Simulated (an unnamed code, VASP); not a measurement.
# HgF2 in two plane-wave programs

Wanted: the spread between two codes on one cell, functional and k mesh.

Calculated with the unnamed code; plane waves, with VASP 6.6.1 beside it; single point at PBEsol.

The database entry behind the starting cell differs from later determinations by our own check (an entry of 1933 in kX units), so it need not match the best structure at ambient conditions.

### 1. Set-up

It takes space group Fm-3m (No. 225, cubic). Conventional cell: a = 5.540 Å, b = 5.540 Å, c = 5.540 Å, α = 90.00°, β = 90.00°, γ = 90.00°. Hg has 8 F at 2.40 Å nearest. Nearest to F lie 4 Hg at 2.40 Å. Farther neighbours and most contacts between anions are not listed.

### 2. The unnamed code: single point, PBEsol

The unnamed code runs on its default PAW (the set named soft_2) files.

With cell and atoms fixed, the geometry can't cause a difference; cores, projectors, grids and the points listed under the comparison can.

input.yaml reads:

```yaml
crystal:
  lattice:
    - [0.0, 2.77, 2.77]
    - [2.77, 0.0, 2.77]
    - [2.77, 2.77, 0.0]
  atoms:
    - { symbol: Hg, position: [0.0, 0.0, 0.0] }
    - { symbol: F, position: [0.75, 0.75, 0.75] }
    - { symbol: F, position: [0.25, 0.25, 0.25] }
hamiltonian:
  xc: pbesol
  pseudopotentials: { kind: paw }
kpoints:
  mp_grid: { grid: [6, 6, 6] }
scf:
  occupations: { method: gaussian, width: 0.05 }
  n_extra_bands: 4
output:
  forces: true
  stress: true
  eigenvalues: true
```

Command:

```sh
$ dft run input.yaml --threads 2 --pin off --max-ram 4608MiB --backend cpu --events-out ev --progress --plain --runs-dir out
```

Numbers of over 12 decimals in the logs are rounded to 6 here.

What it wrote:

```text
scf.n_extra_bands = 4 over 17 filled bands (N_el = 34.0): the run solves 21 bands
Engine: dft, aarch64-unknown-linux-gnu
Pseudopotentials: kind: paw
Pseudopotential: Hg, paw, valence charge 20, recommended cutoff 420 eV (normal), Hg.paw
Pseudopotential: F, paw, valence charge 7, recommended cutoff 420 eV (normal), F.paw
Functional definition: PBEsol
  exchange = pbesol_x
  correlation = pbesol_c
Crystal: 3 atoms, lattice volume = 42.508 Å³
Basis set: ecut = 420 eV, 869 PW (Γ), exchange–correlation on 54×54×54 points (8 copies of the dense FFT grid, shifted against one another)
Bands: 21, of which v1, the nominal top of the filled ones, is band 17 counted from 1 (16 counted from 0)
Symmetry: 48 space group operations
Space group: Fm-3m (ITA 225), of the structure as read, at distance tolerance 3.5e-5 Å
k-points: 16 of 216
Non-local potential: Hg, projectors of the file, l = 0: 3, l = 1: 2, l = 2: 2, l = 3: 1
Non-local potential: F, projectors of the file, l = 0: 2, l = 1: 2, l = 2: 1
PAW form: soft (Blöchl's): semilocal exchange-correlation on the pseudo side does not see the compensation charge
PAW frozen core: Hg, regenerated for the run's functional, and the local potential with it (the file was generated under x = pbe(κ = 0.804, μ = 0.219515), c = pbe(β = 0.066725))
PAW frozen core: F, regenerated for the run's functional, and the local potential with it (the file was generated under x = pbe(κ = 0.804, μ = 0.219515), c = pbe(β = 0.066725))
PAW one-centre angular grid: Hg, 590 points (default); XC on 64 Gauss nodes
PAW one-centre angular grid: F, 110 points (default); XC on 64 Gauss nodes
Initial density: superposition of atomic densities (neutral atoms: chi_scale 0, normalization atom), corrected by the library's trained network
Initial wavefunctions: pseudopotential atomic-orbital guess
Functional: x = pbesol(κ = 0.804, μ = 0.123457), c = pbesol(β = 0.046)
SCF iter   1: F=—  HF=-15267.543230 eV  |F-HF|=—  |Δ(HF+E_count)|=         —  Δρ=1.64e-2  dr2=7.54e-2  ethr=1.77e-3  ⟨swp⟩=5.6  Hψ=1375  notcnv=0
preconditioner: auto → none  [insulator: Δε(μ)=0.671 eV  Ē_g=14.786 eV  σ=0.050 eV  W_gap=1.00  n_scr=14 (ndim 8)  ℏωp=29.0 eV  f_vac=0.141  D(μ)=0.00/eV (n_scr^D=0)  ε∞_Penn≈4.9]
SCF iter   2: F=—  HF=-15267.531167 eV  |F-HF|=—  |Δ(HF+E_count)|=   1.21e-2  Δρ=9.78e-3  dr2=2.67e-2  ethr=2.22e-4  ⟨swp⟩=2.0  Hψ=736  notcnv=0
SCF iter   3: F=—  HF=-15267.523665 eV  |F-HF|=—  |Δ(HF+E_count)|=   7.50e-3  Δρ=8.96e-4  dr2=1.91e-4  ethr=7.86e-5  ⟨swp⟩=2.1  Hψ=590  notcnv=0
SCF iter   4: F=—  HF=-15267.523670 eV  |F-HF|=—  |Δ(HF+E_count)|=   5.16e-6  Δρ=3.48e-4  dr2=1.69e-5  ethr=5.62e-7  ⟨swp⟩=2.6  Hψ=551  notcnv=0
SCF iter   5: F=—  HF=-15267.523641 eV  |F-HF|=—  |Δ(HF+E_count)|=   2.92e-5  Δρ=2.12e-5  dr2=1.02e-7  ethr=4.98e-8  ⟨swp⟩=2.5  Hψ=617  notcnv=0
SCF iter   6: F=-15267.523641 eV  HF=-15267.523641 eV  |F-HF|=3.11e-9  |Δ(HF+E_count)|=   6.78e-8  Δρ=4.24e-6  dr2=3.09e-9  ethr=2.94e-10  ⟨swp⟩=4.9  Hψ=1304  notcnv=0
SCF 1 converged in 6 iterations: F = -15267.523641 eV  dr2 = 3.09e-9
  greatest PAW one-centre occupation: 1.000 electrons in one spin orbital (limit 2), on the Hg atom at site 0 (counted from 0), in its partial waves of l = 0
SCF converged after 6 iterations
Free energy (F): -15267.523641 eV
Harris-Foulkes:  -15267.523641 eV  (|F-HF|=3.11e-9)
Internal energy: -15267.523641 eV  (E = F + TS)
E sigma→0 (E₀):  -15267.523641 eV
Fermi energy:    7.244736 eV
--- Per-component energies (eV) ---
  E_band       = -489.481148
  E_kinetic    = 1011.157016
  E_local      = -3819.214811  (includes V_loc(G=0)·N_el)
  E_nonlocal   = 229.012797
  E_hartree    = 1561.324207
  E_xc         = -372.553798
  E_vxc        = -459.752518  (∫ρ·V_xc dr)
  E_paw        = -10187.902318  (= ΣΔE_a)
  E_vpaw       = -573.334735  (= ΣTr[D̂ρ^β])
  E_aug_tail   = 0.004987  (compensation charges beyond the density's cutoff)
  E_ewald      = -3689.765260
  E_core_change = 0.413537  (= ΣΔE_core)
  E_smearing   = -0.000000  (= −TS)
  E_closure    = -0.000000  (closes the sum)
  Σ components = -15267.523641   (vs F -15267.523641, Δ=0.00e0)
--- Forces (eV/Å), atoms counted from 1 ---
  atom   1  Hg    -0.00000000     0.00000000     0.00000000
  atom   2  F     -0.00000000    -0.00000000    -0.00000000
  atom   3  F      0.00000000     0.00000000     0.00000000
  max |Σ_I F_I| component: 2.37e-30 eV/Å
--- Stress (GPa, compression-positive) ---
       -0.060308      -0.000000      -0.000000
       -0.000000      -0.060308       0.000000
       -0.000000      -0.000000      -0.060308
  P = ⅓ Tr σ = -0.0603 GPa (-0.603 kbar)
--- Band table (eV; the first three rows and the last of 16) ---
  k-point 0: bands = [... 13 lower, 5.3313, 6.8437, 6.8437, 6.8437, 7.6424, 18.5055, 18.5055, 18.5055]
  k-point 1: bands = [... 13 lower, 5.2720, 6.4390, 6.7751, 6.7751, 8.7609, 17.1267, 18.8659, 18.8659]
  k-point 2: bands = [... 13 lower, 4.9220, 5.3619, 6.7283, 6.7283, 10.4942, 15.6155, 19.6454, 19.6454]
  k-point 15: bands = [... 13 lower, 4.6821, 5.6815, 5.9329, 6.6801, 12.0440, 16.3581, 17.6852, 18.4333]
```

Elapsed: 1.2 s, on 2 threads of Arm Neoverse N1, shared host; peak memory 0.27 GiB.

The run ends at a pressure of -0.06 GPa.

### 3. VASP: single point, PBEsol

The same cell, functional, mesh and smearing now go to VASP, with its own data sets and cutoff.

Lines of VASP's logs that name or quote its potential files are left out.

INCAR reads:

```
SYSTEM = HgF2
PREC = Accurate
ENCUT = 520
EDIFF = 1E-05
NELM = 100
ISMEAR = 0
SIGMA = 0.05
LREAL = .FALSE.
ALGO = Normal
GGA = PS
NBANDS = 19
LORBIT = 11
LWAVE = .FALSE.
LCHARG = .FALSE.
KPAR = 4
```

POSCAR reads:

```
HgF2
1.0
    0.0000000000      2.7700000000      2.7700000000
    2.7700000000      0.0000000000      2.7700000000
    2.7700000000      2.7700000000      0.0000000000
Hg F
1 2
Direct
    0.0000000000      0.0000000000      0.0000000000
    0.7500000000      0.7500000000      0.7500000000
    0.2500000000      0.2500000000      0.2500000000
```

KPOINTS reads:

```
Automatic mesh
0
Gamma
6 6 6
0 0 0
```

The projector-augmented-wave data sets are Hg and F (PBE family, release 64).

Command:

```sh
$ mpirun -np 4 vasp_std
```

What it wrote:

```text
[banner, memory and clock lines left out]
running    4 mpi-ranks, on    1 nodes
 distrk:  each k-point on    1 cores,    4 groups
 distr:  one band on    1 cores,    1 groups

 POSCAR found type information on POSCAR HgF
 POSCAR found :  2 types and       3 ions
|                                                                             |
|               ----> ADVICE to this user running VASP <----                  |
|                                                                             |
|     You enforced a specific xc type in the INCAR file but a different       |
|     [... a line on the potential file left out ...]
|     I HOPE YOU KNOW WHAT YOU ARE DOING!                                     |
|                                                                             |

 LDA part: xc-table for (Slater+PW92), standard interpolation
 POSCAR, INCAR and KPOINTS ok, starting setup
 FFT: planning ... GRIDC
 FFT: planning ... GRID_SOFT
 FFT: planning ... GRID
 WAVECAR not read
 entering main loop
       N       E                     dE             d eps       ncg     rms          rms(c)
DAV:   1     0.204667982548E+03    0.20467E+03   -0.15191E+04   616   0.136E+03
DAV:   2    -0.870876204257E+00   -0.20554E+03   -0.19716E+03   641   0.351E+02
DAV:   3    -0.100905831826E+02   -0.92197E+01   -0.91863E+01   665   0.798E+01
DAV:   4    -0.101354615743E+02   -0.44878E-01   -0.44876E-01   665   0.585E+00
DAV:   5    -0.101356249214E+02   -0.16335E-03   -0.16335E-03   665   0.322E-01    0.105E+01
DAV:   6    -0.870742451628E+01    0.14282E+01   -0.38328E+00   758   0.297E+01    0.857E+00
DAV:   7    -0.869256411749E+01    0.14860E-01   -0.48522E-01   614   0.708E+00    0.508E+00
DAV:   8    -0.867062387392E+01    0.21940E-01   -0.11571E-01   629   0.334E+00    0.581E-01
DAV:   9    -0.866551283813E+01    0.51110E-02   -0.16342E-02   684   0.155E+00    0.126E-01
DAV:  10    -0.866574086985E+01   -0.22803E-03   -0.31028E-03   626   0.671E-01    0.898E-02
DAV:  11    -0.866578950416E+01   -0.48634E-04   -0.11613E-04   656   0.183E-01    0.509E-02
DAV:  12    -0.866581611559E+01   -0.26611E-04   -0.47237E-05   615   0.865E-02    0.750E-03
DAV:  13    -0.866581727980E+01   -0.11642E-05   -0.63611E-06   511   0.336E-02
   1 F= -.86658173E+01 E0= -.86658173E+01  d E =-.280643E-11
```

Hardware: 4 MPI ranks of Intel Xeon 6975P-C (Granite Rapids), shared host.

From OUTCAR (step 3):

```text
ion  position               nearest neighbor table
   1  0.000  0.000  0.000-   2 2.40   3 2.40   2 2.40   2 2.40   2 2.40   3 2.40   3 2.40   3 2.40

  LATTYP: Found a face centered cubic cell.
 ALAT       =     5.5400000000

 Subroutine GETGRP returns: Found 48 space group operations
 (whereof 48 operations were pure point group operations)

The static configuration has the point symmetry O_h .

 Found     16 irreducible k-points:

   k-points           NKPTS =     16   k-points in BZ     NKDIM =     16   number of bands    NBANDS=     19

   dimension x,y,z NGX =    30 NGY =   30 NGZ =   30
   dimension x,y,z NGXF=    60 NGYF=   60 NGZF=   60

   ENCUT  =  520.0 eV  38.22 Ry    6.18 a.u.   7.28  7.28  7.28*2*pi/ulx,y,z

   NELECT =      26.0000    total number of electrons

 k-points in reciprocal lattice and weights: Automatic mesh
   0.00000000  0.00000000  0.00000000       0.005
   0.16666667  0.00000000  0.00000000       0.037
   0.33333333  0.00000000  0.00000000       0.037
   0.50000000  0.00000000  0.00000000       0.019
   0.16666667  0.16666667  0.00000000       0.028
   0.33333333  0.16666667  0.00000000       0.111
   0.50000000  0.16666667  0.00000000       0.111
  -0.33333333  0.16666667  0.00000000       0.111
  -0.16666667  0.16666667  0.00000000       0.056
[...]
-0.33333333  0.33333333  0.16666667       0.111
  -0.33333333  0.50000000  0.16666667       0.056

 average (electrostatic) potential at core
       1 -40.7203       2 -78.0486       3 -78.0486

 E-fermi :  -0.8570

 k-point     1 :       0.0000    0.0000    0.0000
  band No.  band energies     occupation
    ...
      9      -2.5782      2.00000
     10      -2.5782      2.00000
     11      -1.0735      2.00000
     12      -1.0735      2.00000
     13      -1.0735      2.00000
     14      -0.3096      0.00000
     15      10.5873      0.00000
     16      10.5873      0.00000
     17      10.5873      0.00000
     18      14.2684      0.00000
    ...

 k-point     2 :       0.1667    0.0000    0.0000
  band No.  band energies     occupation
    ...
      9      -2.6399      2.00000
     10      -2.6399      2.00000
     11      -1.4789      2.00000
     12      -1.1420      2.00000
     13      -1.1420      2.00000
     14       0.8183      0.00000
     15       9.2041      0.00000
     16      10.9450      0.00000
     17      10.9450      0.00000
     18      16.1494      0.00000
    ...

 k-point     3 :       0.3333    0.0000    0.0000
  band No.  band energies     occupation
    ...
      9      -2.9919      2.00000
     10      -2.9919      2.00000
     11      -2.5546      2.00000
     12      -1.1885      2.00000
     13      -1.1885      2.00000
     14       2.5540      0.00000
     15       7.6947      0.00000
     16      11.7184      0.00000
     17      11.7184      0.00000
     18      16.8106      0.00000
    ...

  Total        0.1196300      0.1196300      0.1196300      0.0000000     -0.0000000     -0.0000000
  in kB        4.5090104      4.5090104      4.5090104      0.0000000     -0.0000000     -0.0000000
  external PRESSURE =       4.5090104 kB  Pullay stress =       0.0000000 kB

  energy-cutoff  :      520.00
  volume of cell :       42.51
      direct lattice vectors                 reciprocal lattice vectors
     0.000000000  2.770000000  2.770000000    -0.180505415  0.180505415  0.180505415
     2.770000000  0.000000000  2.770000000     0.180505415 -0.180505415  0.180505415
     2.770000000  2.770000000  0.000000000     0.180505415  0.180505415 -0.180505415

 POSITION                                       TOTAL-FORCE (eV/Angst)
 -----------------------------------------------------------------------------------
      0.00000      0.00000      0.00000        -0.000000     -0.000000      0.000000
      4.15500      4.15500      4.15500        -0.000000      0.000000      0.000000
      1.38500      1.38500      1.38500         0.000000     -0.000000     -0.000000
 -----------------------------------------------------------------------------------
    total drift:                                0.000000     -0.000000      0.000000

  FREE ENERGIE OF THE ION-ELECTRON SYSTEM (eV)
  ---------------------------------------------------
  free  energy   TOTEN  =        -8.6658172798 eV

  energy  without entropy=       -8.6658172798  energy(sigma->0) =       -8.66581728

 total charge
# of ion       s       p       d       tot
------------------------------------------
    1        0.379   0.228   9.578  10.186
    2        1.743   4.276   0.000   6.019
    3        1.743   4.276   0.000   6.019
--------------------------------------------------
tot          3.864   8.780   9.578  22.223

[... 3 further parts left out ...]
```

The run ends at a pressure of 0.45 GPa.

### 4. Side by side

Known differences besides the PAW data sets themselves: the data sets hold 34 valence electrons in the unnamed code (default PAW (the set named soft_2) files) and 26 in VASP; the cutoff is 420 eV in the unnamed code and 520 eV in VASP; the unnamed code makes its cores anew for this functional, VASP keeps those of its PBE data sets; VASP leaves aspherical gradient terms in its spheres out (LASPH is not set), the unnamed code keeps them. Total energies have different zeros and are not compared.

Both answers:

```tsv
quantity	unnamed code	VASP	difference
pressure (GPa)	-0.06	0.45	-0.51
gap on the k mesh (eV)	0.799	0.764	+0.035
```

The unnamed code's pressure holds a Pulay correction of 0.63 GPa; VASP's holds none.

### 5. Further runs

An all-electron run, which needs no data sets, serves as referee.

```tsv
run	difference in gap on the k mesh (eV)
as above	0.035
The unnamed code's all-electron LAPW method	0.031
```

The further unnamed-code run took 8.9 s on 2 threads of Arm Neoverse N1, shared host.

### 6. Results

| Property | Result |
| --- | --- |
| difference in gap on the k mesh (single point, PBEsol) | 0.035 eV |
| difference in pressure (single point, PBEsol) | -0.51 GPa |

**Reading.** The difference in pressure is -0.51 GPa (single point, PBEsol), within the 1 GPa picked in this series as the mark of a large difference. For single point, PBEsol: no further run halves the difference in gap on the k mesh; only the unnamed code's side was varied. The all-electron run, which needs no data set, lies 0.031 eV from VASP and 0.0038 eV from the unnamed code's PAW result, so it sides with the unnamed code. How closely two codes agree says nothing of how well the functional describes the real material.

[Lines on the potential files, build, host, timing and source positions are cut from VASP's logs without a mark.]

[Logs are printed without paths, hosts, clocks, repeated set-up lines and the standing remarks that a program may print on its own settings, such as how far it seeks lower states.]

[Hosts, paths, dates, database ids (printed as entryN), source tags and the programs' standing remarks are cut or masked in the printed files.]
